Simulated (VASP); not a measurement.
# Cs2AlInCl6 (Fm-3m) in VASP: notebook, part 2 of 2

VASP 6.6.1. Earlier steps stand in the parts before.

### 3 Single point, r2SCAN

POSCAR

```
Cs2AlInCl6
1.0
    0.0000000000      5.4390000000      5.4390000000
    5.4390000000      0.0000000000      5.4390000000
    5.4390000000      5.4390000000      0.0000000000
Cs Al In Cl
2 1 1 6
Direct
    0.7500000000      0.7500000000      0.7500000000
    0.2500000000      0.2500000000      0.2500000000
    0.0000000000      0.0000000000      0.0000000000
    0.5000000000      0.5000000000      0.5000000000
    0.7829700000      0.2170300000      0.2170300000
    0.2170300000      0.2170300000      0.7829700000
    0.2170300000      0.7829700000      0.7829700000
    0.2170300000      0.7829700000      0.2170300000
    0.7829700000      0.2170300000      0.7829700000
    0.7829700000      0.7829700000      0.2170300000
```

INCAR.step1

```
PREC     = Accurate       # precision mode
ENCUT    = 520            # plane-wave cutoff, eV
ISMEAR   = 0              # smearing method
SIGMA    = 0.01           # smearing width, eV
LREAL    = F              # projectors in reciprocal space
LASPH    = T              # aspherical terms in the spheres
NELM     = 100            # most SCF steps
NBANDS   = 49             # bands
GGA      = PE             # functional
ALGO     = Normal         # electronic algorithm
EDIFF    = 1E-4           # SCF threshold, eV
LWAVE    = T              # write WAVECAR
LCHARG   = F              # write CHGCAR
```

INCAR.step2

```
PREC     = Accurate       # precision mode
ENCUT    = 520            # plane-wave cutoff, eV
EDIFF    = 1E-7           # SCF threshold, eV
ISMEAR   = 0              # smearing method
SIGMA    = 0.01           # smearing width, eV
LREAL    = F              # projectors in reciprocal space
LASPH    = T              # aspherical terms in the spheres
NELM     = 100            # most SCF steps
ALGO     = Normal         # electronic algorithm
ISIF     = 2              # what is computed and relaxed
LWAVE    = F              # write WAVECAR
LCHARG   = F              # write CHGCAR
METAGGA  = R2SCAN         # meta-GGA
LMIXTAU  = T            
NBANDS   = 49             # bands
ISTART   = 1
```

KPOINTS

```
regular mesh
0
Gamma
  3 3 3
```

Potentials or basis: VASP PAW PBE potentials, release 64 (Cs_sv, Al, In_d, Cl).

On the command line:

```sh
> cat potpaw_PBE.64/Cs_sv/POTCAR potpaw_PBE.64/Al/POTCAR potpaw_PBE.64/In_d/POTCAR potpaw_PBE.64/Cl/POTCAR > POTCAR
> cp INCAR.step1 INCAR
> mpirun -np 1 vasp_std > vasp.out
> cp INCAR.step2 INCAR
> mpirun -np 1 vasp_std > vasp.out
```

OUTCAR:

```text
PREC = Accurate
   ENCUT = 520
   EDIFF = 1E-7
   ISMEAR = 0
   LREAL = F
   LASPH = T
   NELM = 100
   ISIF = 2
   METAGGA = R2SCAN
   ISTART = 1

 ion  position               nearest neighbor table
   1  0.750  0.750  0.750-
   2  0.250  0.250  0.250-
   3  0.000  0.000  0.000-   5 2.36   6 2.36   7 2.36   8 2.36   9 2.36  10 2.36
   4  0.500  0.500  0.500-   5 3.08   6 3.08   7 3.08   8 3.08   9 3.08  10 3.08
   5  0.783  0.217  0.217-   3 2.36   4 3.08
   6  0.217  0.217  0.783-   3 2.36   4 3.08
   7  0.217  0.783  0.783-   3 2.36   4 3.08
   8  0.217  0.783  0.217-   3 2.36   4 3.08
   9  0.783  0.217  0.783-   3 2.36   4 3.08
  10  0.783  0.783  0.217-   3 2.36   4 3.08

  LATTYP: Found a face centered cubic cell.
 ALAT       =    10.8780000000

  Lattice vectors:

 A1 = (   0.0000000000,   5.4390000000,   5.4390000000)
 A2 = (   5.4390000000,   0.0000000000,   5.4390000000)
 A3 = (   5.4390000000,   5.4390000000,   0.0000000000)

Analysis of symmetry for initial positions (statically):
[... 178 lines left out ...]
  band No.  band energies     occupation
      1     -20.2455      2.00000
      2     -20.2354      2.00000
      3     -14.6933      2.00000
      4     -14.0390      2.00000
      5     -14.0390      2.00000
      6     -14.0390      2.00000
[... 197 lines left out ...]
     48       8.0375      0.00000
     49       8.0562      0.00000

------------------------ aborting loop because EDIFF is reached ----------------------------------------

  FORCE on cell =-STRESS in cart. coord.  units (eV):
  Direction    XX          YY          ZZ          XY          YZ          ZX
  --------------------------------------------------------------------------------------
  -------------------------------------------------------------------------------------
  Total       -2.1525619     -2.1525619     -2.1525619     -0.0000000      0.0000000      0.0000000
  in kB      -10.7171436    -10.7171436    -10.7171436     -0.0000000      0.0000000      0.0000000
  external PRESSURE =     -10.7171436 kB  Pullay stress =       0.0000000 kB

 VOLUME and BASIS-vectors are now :
 -----------------------------------------------------------------------------
  energy-cutoff  :      520.00
  volume of cell :      321.80
      direct lattice vectors                 reciprocal lattice vectors
     0.000000000  5.439000000  5.439000000    -0.091928663  0.091928663  0.091928663
     5.439000000  0.000000000  5.439000000     0.091928663 -0.091928663  0.091928663
     5.439000000  5.439000000  0.000000000     0.091928663  0.091928663 -0.091928663

 POSITION                                       TOTAL-FORCE (eV/Angst)
 -----------------------------------------------------------------------------------
      8.15850      8.15850      8.15850        -0.000000     -0.000000     -0.000000
      2.71950      2.71950      2.71950        -0.000000     -0.000000     -0.000000
      0.00000      0.00000      0.00000        -0.000000     -0.000000     -0.000000
      5.43900      5.43900      5.43900        -0.000000     -0.000000     -0.000000
      2.36085      5.43900      5.43900        -0.104800     -0.000000     -0.000000
      5.43900      5.43900      2.36085        -0.000000     -0.000000     -0.104800
      8.51715      5.43900      5.43900         0.104800     -0.000000     -0.000000
      5.43900      2.36085      5.43900        -0.000000     -0.104800     -0.000000
      5.43900      8.51715      5.43900        -0.000000      0.104800     -0.000000
      5.43900      5.43900      8.51715        -0.000000     -0.000000      0.104800
 -----------------------------------------------------------------------------------
    total drift:                                0.000000      0.000000      0.000000

  FREE ENERGIE OF THE ION-ELECTRON SYSTEM (eV)
  ---------------------------------------------------
  free  energy   TOTEN  =      -134.1268746531 eV

  energy  without entropy=     -134.1268746531  energy(sigma->0) =     -134.12687465
```

Run time: 5.7 min. Hardware: 1 thread of Intel Xeon Platinum 8488C (Sapphire Rapids), shared host; peak memory 0.58 GiB.

Results:

```
Free energy            : -134.1269 eV
Pressure               : -1.1 GPa
Largest force          : 0.105 eV/Å
Band gap on the k mesh : 3.68 eV, indirect (least direct gap 4.03 eV)
```

Forces on the atoms (eV/Å):
```
Cs   0.000  0.000  0.000
Cs   0.000  0.000  0.000
Al   0.000  0.000  0.000
In   0.000  0.000  0.000
Cl  -0.105  0.000  0.000
Cl   0.000  0.000 -0.105
Cl   0.105  0.000  0.000
Cl   0.000 -0.105  0.000
Cl   0.000  0.105  0.000
Cl   0.000  0.000  0.105
```

Levels at points of the mesh, in eV from the valence-band top:
```
           k point  band 36  band 37  band 38  band 39  band 40  band 41
(0.00, 0.00, 0.00)    -1.04    -1.04    -1.04     4.26     4.26     4.26
```

Caveat: the PAW data sets were made with another functional, which shifts forces and pressure a little; spin-orbit coupling is left out, which moves the levels of the heavy elements; an odd mesh through Γ misses points on the zone boundary, where band edges often lie.
